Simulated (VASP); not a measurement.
# HfVGe in VASP: settings compared

The runs below take HfVGe through work function, band structure, with PBE, LDA+U.

All numbers are computed with VASP 6.6.1; they aren't measurements. Logs are shortened: lines on timing, memory, paths and dates and some standing lists are left out, and cuts for length are marked.

### 1 The cell of the first run

The cell holds a slab with vacuum, 12 atoms: a = 3.678 Å, b = 3.678 Å, c = 27.207 Å, α = 90.00°, β = 90.00°, γ = 90.00°.

### 2 Work function, PBE, collinear spin, ferromagnetic start (the (0 0 1) slab of HfVGe, cut from the database cell, not relaxed)

The input, INCAR:

```
  PREC = Accurate
  ENCUT = 520
  EDIFF = 1E-7
  ISMEAR = 0
  SIGMA = 0.05
  LREAL = F
  LASPH = T
  NELM = 150
  ALGO = Normal
  ISIF = 2
  LWAVE = F
  LCHARG = T
  ISPIN = 2
  MAGMOM = 0 0 0 0 0 0 0 0 2 2 2 2
  LORBIT = 11
  LMAXMIX = 4
  LDIPOL = T
  IDIPOL = 3
  DIPOL = 0.5 0.5 0.500
  GGA = PE
  LELF = T
  LVHAR = T
  LVACPOTAV = T
```

The input, KPOINTS:

```
regular mesh
0
Gamma
  7 7 1
```

The input, POSCAR:

```
HfVGe
1.0
    3.6777361916      0.0000000000      0.0000000000
    0.0000000000      3.6777361916      0.0000000000
    0.0000000000      0.0000000000     27.2073040493
Hf Ge V
4 4 4
Direct
    0.0000000000      0.0000000000      0.2756612705
    0.0000000000      0.0000000000      0.4616562057
    0.5000000000      0.5000000000      0.5383437943
    0.5000000000      0.5000000000      0.7243387295
    0.5000000000      0.5000000000      0.3010686859
    0.5000000000      0.5000000000      0.4362487902
    0.0000000000      0.0000000000      0.5637512098
    0.0000000000      0.0000000000      0.6989313141
    0.0000000000      0.5000000000      0.3686587381
    0.5000000000      0.0000000000      0.3686587381
    0.5000000000      0.0000000000      0.6313412619
    0.0000000000      0.5000000000      0.6313412619
```

Potentials or basis: VASP PAW PBE potentials, release 64 (Hf_pv, Ge_d, V_sv).

On the command line:

```console
> cat potpaw_PBE.64/Hf_pv/POTCAR potpaw_PBE.64/Ge_d/POTCAR potpaw_PBE.64/V_sv/POTCAR > POTCAR
> mpirun -np 1 vasp_std > vasp.out
```

OUTCAR:

```text
PREC = Accurate
   ENCUT = 520
   EDIFF = 1E-7
   ISMEAR = 0
   LREAL = F
   LASPH = T
   NELM = 150
   ISIF = 2
   ISPIN = 2
   LORBIT = 11
   GGA = PE

 ion  position               nearest neighbor table
   1  0.000  0.000  0.276-   5 2.69   5 2.69   5 2.69   5 2.69   9 3.13  10 3.13  10 3.13   9 3.13

   2  0.000  0.000  0.462-   6 2.69   6 2.69   6 2.69   6 2.69   7 2.78   9 3.13  10 3.13  10 3.13
                             9 3.13   3 3.33   3 3.33   3 3.33   3 3.33
   3  0.500  0.500  0.538-   7 2.69   7 2.69   7 2.69   7 2.69   6 2.78  11 3.13  12 3.13  12 3.13
                            11 3.13   2 3.33   2 3.33   2 3.33   2 3.33
   4  0.500  0.500  0.724-   8 2.69   8 2.69   8 2.69   8 2.69  11 3.13  12 3.13  12 3.13  11 3.13

   5  0.500  0.500  0.301-   9 2.60  10 2.60  10 2.60   9 2.60   1 2.69   1 2.69   1 2.69   1 2.69

   6  0.500  0.500  0.436-   9 2.60  10 2.60  10 2.60   9 2.60   2 2.69   2 2.69   2 2.69   2 2.69
                             3 2.78
   7  0.000  0.000  0.564-  11 2.60  12 2.60  12 2.60  11 2.60   3 2.69   3 2.69   3 2.69   3 2.69
                             2 2.78
   8  0.000  0.000  0.699-  11 2.60  12 2.60  12 2.60  11 2.60   4 2.69   4 2.69   4 2.69   4 2.69

   9  0.000  0.500  0.369-  10 2.60  10 2.60  10 2.60  10 2.60   6 2.60   6 2.60   5 2.60   5 2.60
                             1 3.13   1 3.13   2 3.13   2 3.13
  10  0.500  0.000  0.369-   9 2.60   9 2.60   9 2.60   9 2.60   6 2.60   6 2.60   5 2.60   5 2.60
                             1 3.13   2 3.13   1 3.13   2 3.13
  11  0.500  0.000  0.631-  12 2.60  12 2.60  12 2.60  12 2.60   7 2.60   7 2.60   8 2.60   8 2.60
                             3 3.13   3 3.13   4 3.13   4 3.13
  12  0.000  0.500  0.631-  11 2.60  11 2.60  11 2.60  11 2.60   7 2.60   7 2.60   8 2.60   8 2.60
                             3 3.13   4 3.13   3 3.13   4 3.13

  LATTYP: Found a simple tetragonal cell.
 ALAT       =     3.6777361916
 C/A-ratio  =     7.3978400385

  Lattice vectors:

 A1 = (   3.6777361916,   0.0000000000,   0.0000000000)
 A2 = (   0.0000000000,   3.6777361916,   0.0000000000)
 A3 = (   0.0000000000,   0.0000000000,  27.2073040493)

Analysis of symmetry for initial positions (statically):
=====================================================================
 Subroutine PRICEL returns:
 Original cell was already a primitive cell.

 Routine SETGRP: Setting up the symmetry group for a
 simple tetragonal supercell.

 Subroutine GETGRP returns: Found 16 space group operations
 (whereof  8 operations were pure point group operations)
 out of a pool of 16 trial point group operations.

The static configuration has the point symmetry C_4v.
 The point group associated with its full space group is D_4h.

Analysis of symmetry for dynamics (positions and initial velocities):
=====================================================================
 Subroutine PRICEL returns:
 Original cell was already a primitive cell.

 Routine SETGRP: Setting up the symmetry group for a
 simple tetragonal supercell.

 Subroutine GETGRP returns: Found 16 space group operations
 (whereof  8 operations were pure point group operations)
 out of a pool of 16 trial point group operations.

The dynamic configuration has the point symmetry C_4v.
 The point group associated with its full space group is D_4h.

Analysis of structural, dynamic, and magnetic symmetry:
=====================================================================
 Subroutine PRICEL returns:
 Original cell was already a primitive cell.

 Routine SETGRP: Setting up the symmetry group for a
 simple tetragonal supercell.

 Subroutine GETGRP returns: Found 16 space group operations
 (whereof  8 operations were pure point group operations)
 out of a pool of 16 trial point group operations.

The overall configuration has the point symmetry C_4v.
 The point group associated with its full space group is D_4h.

 Subroutine INISYM returns: Found 16 space group operations
 (whereof  8 operations are pure point group operations),
 and found     1 'primitive' translations

----------------------------------------------------------------------------------------

                                     Primitive cell

  volume of cell :     367.9990

  direct lattice vectors                    reciprocal lattice vectors
     3.677736192  0.000000000  0.000000000     0.271906398  0.000000000  0.000000000
     0.000000000  3.677736192  0.000000000     0.000000000  0.271906398  0.000000000
     0.000000000  0.000000000 27.207304049     0.000000000  0.000000000  0.036754836

  length of vectors
     3.677736192  3.677736192 27.207304049     0.271906398  0.271906398  0.036754836

  position of ions in fractional coordinates (direct lattice)
     0.000000000  0.000000000  0.275661271
     0.000000000  0.000000000  0.461656206
     0.500000000  0.500000000  0.538343794
     0.500000000  0.500000000  0.724338729
     0.500000000  0.500000000  0.301068686
[... 59 lines left out ...]
 NGX is ok and might be reduce to    28
   NGX = 13   NGY = 13   NGZ =101

 number of electron     148.0000063 magnetization       0.0661495

 dipolmoment           0.000000      0.000000     -0.000000 electrons x Angstroem

 Free energy of the ion-electron system (eV)
  ---------------------------------------------------
  ext. energy  EPLUGINS =         0.00000000
  ---------------------------------------------------
  free energy    TOTEN  =       -97.36500143 eV

  energy without entropy =      -97.35051024  energy(sigma->0) =      -97.35775584

 E-fermi :   2.6859     XC(G=0):  -7.2870

 val. band max:        2.6747864555   @ k =   0.2857   0.1429   0.0000
 cond. band min:       2.7023908855   @ k =   0.1429   0.0000   0.0000
 fundamental gap:      0.0276044300
 Fermi energy:         2.6859391302

 spin component 1

 k-point     1 :       0.0000    0.0000    0.0000
  band No.  band energies     occupation
      1     -61.4011      1.00000
      2     -61.4011      1.00000
      3     -61.2372      1.00000
      4     -61.2372      1.00000
      5     -35.4240      1.00000
      6     -35.4240      1.00000
[... 879 lines left out ...]
     85       4.6043      0.00000
     86       4.6257      0.00000
 Fermi energy:         2.6859391302

 spin component 2

 k-point     1 :       0.0000    0.0000    0.0000
  band No.  band energies     occupation
      1     -61.3990      1.00000
      2     -61.3990      1.00000
      3     -61.2351      1.00000
      4     -61.2351      1.00000
      5     -35.4222      1.00000
      6     -35.4222      1.00000
[... 879 lines left out ...]
     85       4.6091      0.00000
     86       4.6305      0.00000
 [bands above 86 left out]

------------------------ aborting loop because EDIFF is reached ----------------------------------------

  FORCE on cell =-STRESS in cart. coord.  units (eV):
  Direction    XX          YY          ZZ          XY          YZ          ZX
  --------------------------------------------------------------------------------------
  -------------------------------------------------------------------------------------
  Total        5.4466465      5.4466465     -0.6687765      0.0000000      0.0000000      0.0000000
  in kB       23.7133612     23.7133612     -2.9116887      0.0000000      0.0000000      0.0000000
  external PRESSURE =      14.8383446 kB  Pullay stress =       0.0000000 kB

 VOLUME and BASIS-vectors are now :
 -----------------------------------------------------------------------------
  energy-cutoff  :      520.00
  volume of cell :      368.00
      direct lattice vectors                 reciprocal lattice vectors
     3.677736192  0.000000000  0.000000000     0.271906398  0.000000000  0.000000000
     0.000000000  3.677736192  0.000000000     0.000000000  0.271906398  0.000000000
     0.000000000  0.000000000 27.207304049     0.000000000  0.000000000  0.036754836

 POSITION                                       TOTAL-FORCE (eV/Angst)
 -----------------------------------------------------------------------------------
      0.00000      0.00000      7.50000         0.000000      0.000000      0.861950
      0.00000      0.00000     12.56042         0.000000      0.000000     -0.235164
      1.83887      1.83887     14.64688        -0.000000     -0.000000      0.235164
      1.83887      1.83887     19.70730         0.000000      0.000000     -0.861950
      1.83887      1.83887      8.19127         0.000000      0.000000     -0.475516
      1.83887      1.83887     11.86915         0.000000     -0.000000     -0.110282
      0.00000      0.00000     15.33815         0.000000      0.000000      0.110282
      0.00000      0.00000     19.01604        -0.000000     -0.000000      0.475516
      0.00000      1.83887     10.03021        -0.000000      0.000000     -0.273445
      1.83887      0.00000     10.03021        -0.000000      0.000000     -0.273445
      1.83887      0.00000     17.17709         0.000000      0.000000      0.273445
      0.00000      1.83887     17.17709         0.000000      0.000000      0.273445
 -----------------------------------------------------------------------------------
    total drift:                                0.000000     -0.000000      0.000000

  FREE ENERGIE OF THE ION-ELECTRON SYSTEM (eV)
  ---------------------------------------------------
  free  energy   TOTEN  =       -97.3650014343 eV

  energy  without entropy=      -97.3505102360  energy(sigma->0) =      -97.35775584

 vacuum level on the upper side and lower side of the slab         5.972         5.972

 total charge

# of ion       s       p       d       tot
------------------------------------------
    1        0.315   6.316   1.604   8.235
    2        0.303   6.461   1.653   8.416
    3        0.303   6.461   1.653   8.416
    4        0.315   6.316   1.604   8.235
    5        1.122   1.464  10.049  12.635
    6        1.115   1.506  10.059  12.680
    7        1.115   1.506  10.059  12.680
    8        1.122   1.464  10.049  12.635
    9        2.279   6.212   3.098  11.589
   10        2.279   6.212   3.098  11.589
   11        2.279   6.212   3.098  11.589
   12        2.279   6.212   3.098  11.589
--------------------------------------------------
tot         14.826  56.343  59.120 130.289

 magnetization (x)

# of ion       s       p       d       tot
------------------------------------------
    1        0.001   0.001   0.012   0.014
    2       -0.000  -0.000   0.000   0.000
    3       -0.000  -0.000   0.000   0.000
    4        0.001   0.001   0.012   0.014
    5       -0.000  -0.001   0.001   0.000
    6       -0.000  -0.000   0.000  -0.000
    7       -0.000  -0.000   0.000  -0.000
    8       -0.000  -0.001   0.001   0.000
    9        0.000   0.000   0.002   0.002
   10        0.000   0.000   0.002   0.002
   11        0.000   0.000   0.002   0.002
   12        0.000   0.000   0.002   0.002
--------------------------------------------------
tot          0.002   0.001   0.035   0.037
```

Wall time 27 min (1 thread of Intel Xeon 6975P-C (Granite Rapids), shared host); peak memory 0.85 GiB.

Results:

```
Free energy                                           : -97.3650 eV
Largest force                                         : 0.862 eV/Å
Band gap on the k mesh                                : none (metal or under the smearing width)
Net moment                                            : 0.07 μB per cell
Valence electrons inside the program's atomic spheres : Hf 8.23, 8.42; Ge 12.63, 12.68; V 11.59
Work function of the upper face                       : 3.29 eV
Work function of the lower face                       : 3.29 eV
```

Forces in eV/Å, atoms in the order of the input:
```
Hf   0.000  0.000  0.862
Hf   0.000  0.000 -0.235
Hf   0.000  0.000  0.235
Hf   0.000  0.000 -0.862
Ge   0.000  0.000 -0.476
Ge   0.000  0.000 -0.110
Ge   0.000  0.000  0.110
Ge   0.000  0.000  0.476
V    0.000  0.000 -0.273
V    0.000  0.000 -0.273
V    0.000  0.000  0.273
V    0.000  0.000  0.273
```

The run has no spin-orbit coupling, so splittings on Hf are missing.

### 3 Band structure, LDA+U, collinear spin, antiferromagnetic start (the (0 0 1) slab of HfVGe, cut from the database cell, not relaxed)

POSCAR, as its differences from that of step 2:

```diff
@@ -1,6 +1,6 @@
 HfVGe
-1.0
-    3.6777361916      0.0000000000      0.0000000000
-    0.0000000000      3.6777361916      0.0000000000
-    0.0000000000      0.0000000000     27.2073040493
+3.6777
+    1.000009840824      0.000000000000      0.000000000000
+    0.000000000000      1.000009840824      0.000000000000
+    0.000000000000      0.000000000000      7.397912839345
 Hf Ge V
```

The input, INCAR.step1:

```
SYSTEM = HfVGe
PREC = Accurate
ENCUT = 520
EDIFF = 1E-6
ISMEAR = -1
SIGMA = 0.05
LREAL = .FALSE.
LASPH = .TRUE.
NELM = 120
ALGO = Normal
ISIF = 2
LWAVE = .FALSE.
LCHARG = .TRUE.
ISPIN = 2
MAGMOM = 0 0 0 0 0 0 0 0 2 -2 2 -2
LORBIT = 11
LMAXMIX = 4
LDAU = .TRUE.
LDAUTYPE = 2
LDAUL = 2 -1 2
LDAUU = 5.3 0 4.5
LDAUJ = 0 0 0
LDAUPRINT = 1
NBANDS = 90
```

The input, KPOINTS.step1:

```
Automatic mesh
0
G
  5 5 1
  0 0 0
```

The input, INCAR.step2:

```
SYSTEM = HfVGe
PREC = Accurate
ENCUT = 520
EDIFF = 1E-6
ISMEAR = 0
SIGMA = 0.05
LREAL = .FALSE.
LASPH = .TRUE.
NELM = 120
ALGO = Normal
ISIF = 2
LWAVE = .FALSE.
LCHARG = .FALSE.
ISPIN = 2
MAGMOM = 0 0 0 0 0 0 0 0 2 -2 2 -2
LORBIT = 11
LMAXMIX = 4
LDAU = .TRUE.
LDAUTYPE = 2
LDAUL = 2 -1 2
LDAUU = 5.3 0 4.5
LDAUJ = 0 0 0
LDAUPRINT = 1
NBANDS = 90
ICHARG = 11
```

The input, KPOINTS.step2:

```
path GXMGZRAZ,XR,MA
15
line-mode
reciprocal
 0.0000000000  0.0000000000  0.0000000000  G
 0.0000000000  0.5000000000  0.0000000000  X

 0.0000000000  0.5000000000  0.0000000000  X
 0.5000000000  0.5000000000  0.0000000000  M

 0.5000000000  0.5000000000  0.0000000000  M
 0.0000000000  0.0000000000  0.0000000000  G

 0.0000000000  0.0000000000  0.0000000000  G
 0.0000000000  0.0000000000  0.5000000000  Z

 0.0000000000  0.0000000000  0.5000000000  Z
 0.0000000000  0.5000000000  0.5000000000  R

 0.0000000000  0.5000000000  0.5000000000  R
 0.5000000000  0.5000000000  0.5000000000  A

 0.5000000000  0.5000000000  0.5000000000  A
 0.0000000000  0.0000000000  0.5000000000  Z

 0.0000000000  0.5000000000  0.0000000000  X
 0.0000000000  0.5000000000  0.5000000000  R

 0.5000000000  0.5000000000  0.0000000000  M
 0.5000000000  0.5000000000  0.5000000000  A
```

Potentials or basis: VASP PAW LDA potentials, release 64 (Hf_pv, Ge_d, V_sv).

On the command line:

```console
> cat potpaw_LDA.64/Hf_pv/POTCAR potpaw_LDA.64/Ge_d/POTCAR potpaw_LDA.64/V_sv/POTCAR > POTCAR
> cp INCAR.step1 INCAR
> cp KPOINTS.step1 KPOINTS
> mpirun -np 1 vasp_std > vasp.out
> cp INCAR.step2 INCAR
> cp KPOINTS.step2 KPOINTS
> mpirun -np 1 vasp_std > vasp.out
```

Run time: 77 min. Hardware: 1 thread of Intel Xeon 6975P-C (Granite Rapids), shared host; peak memory 4.6 GiB.

It converged, with:

- Band gap along the path: none (metal or under the smearing width)
- Net moment: 0.00 μB per cell

Levels at the corners of the path, in eV from the Fermi level:
Spin up:
```csv
point,band 71,band 72,band 73,band 74,band 75,band 76,band 77,band 78
Γ,-0.65,-0.44,-0.43,-0.35,-0.30,0.01,0.72,0.83
X,-1.74,-1.74,0.77,0.77,0.78,0.78,1.00,1.00
X,-1.74,-1.74,0.77,0.77,0.78,0.78,1.00,1.00
M,-1.35,-1.35,-1.15,-1.15,0.42,0.42,0.69,0.69
M,-1.35,-1.35,-1.15,-1.15,0.42,0.42,0.69,0.69
Γ,-0.65,-0.44,-0.43,-0.35,-0.30,0.01,0.72,0.83
Γ,-0.65,-0.44,-0.43,-0.35,-0.30,0.01,0.72,0.83
Z,-0.65,-0.44,-0.43,-0.35,-0.30,0.01,0.72,0.83
Z,-0.65,-0.44,-0.43,-0.35,-0.30,0.01,0.72,0.83
R,-1.74,-1.74,0.77,0.77,0.78,0.78,1.00,1.00
R,-1.74,-1.74,0.77,0.77,0.78,0.78,1.00,1.00
A,-1.35,-1.35,-1.15,-1.15,0.42,0.42,0.69,0.69
A,-1.35,-1.35,-1.15,-1.15,0.42,0.42,0.69,0.69
Z,-0.65,-0.44,-0.43,-0.35,-0.30,0.01,0.72,0.83
X,-1.74,-1.74,0.77,0.77,0.78,0.78,1.00,1.00
R,-1.74,-1.74,0.77,0.77,0.78,0.78,1.00,1.00
M,-1.35,-1.35,-1.15,-1.15,0.42,0.42,0.69,0.69
A,-1.35,-1.35,-1.15,-1.15,0.42,0.42,0.69,0.69
```
Spin down:
```tsv
point	band 71	band 72	band 73	band 74	band 75	band 76	band 77	band 78	band 79	band 80
Γ	-0.65	-0.44	-0.43	-0.35	-0.30	0.01	0.72	0.83	1.26	1.64
X	-1.03	-1.03	-0.44	-0.44	-0.15	-0.15	0.49	0.49	0.87	0.87
X	-1.03	-1.03	-0.44	-0.44	-0.15	-0.15	0.49	0.49	0.87	0.87
M	-1.35	-1.35	-1.15	-1.15	0.42	0.42	0.69	0.69	1.12	1.12
M	-1.35	-1.35	-1.15	-1.15	0.42	0.42	0.69	0.69	1.12	1.12
Γ	-0.65	-0.44	-0.43	-0.35	-0.30	0.01	0.72	0.83	1.26	1.64
Γ	-0.65	-0.44	-0.43	-0.35	-0.30	0.01	0.72	0.83	1.26	1.64
Z	-0.65	-0.44	-0.43	-0.35	-0.30	0.01	0.72	0.83	1.26	1.64
Z	-0.65	-0.44	-0.43	-0.35	-0.30	0.01	0.72	0.83	1.26	1.64
R	-1.03	-1.03	-0.44	-0.44	-0.15	-0.15	0.49	0.49	0.87	0.87
R	-1.03	-1.03	-0.44	-0.44	-0.15	-0.15	0.49	0.49	0.87	0.87
A	-1.35	-1.35	-1.15	-1.15	0.42	0.42	0.69	0.69	1.12	1.12
A	-1.35	-1.35	-1.15	-1.15	0.42	0.42	0.69	0.69	1.12	1.12
Z	-0.65	-0.44	-0.43	-0.35	-0.30	0.01	0.72	0.83	1.26	1.64
X	-1.03	-1.03	-0.44	-0.44	-0.15	-0.15	0.49	0.49	0.87	0.87
R	-1.03	-1.03	-0.44	-0.44	-0.15	-0.15	0.49	0.49	0.87	0.87
M	-1.35	-1.35	-1.15	-1.15	0.42	0.42	0.69	0.69	1.12	1.12
A	-1.35	-1.35	-1.15	-1.15	0.42	0.42	0.69	0.69	1.12	1.12
```

Caveat: the log is that of the step along the path at fixed density, whose energy, stress, charges and moments have no meaning; spin-orbit coupling is left out, which moves the levels of the heavy elements; the U is typed as a test and isn't derived for this compound. The state reached can hang on the start; a lower one may exist.
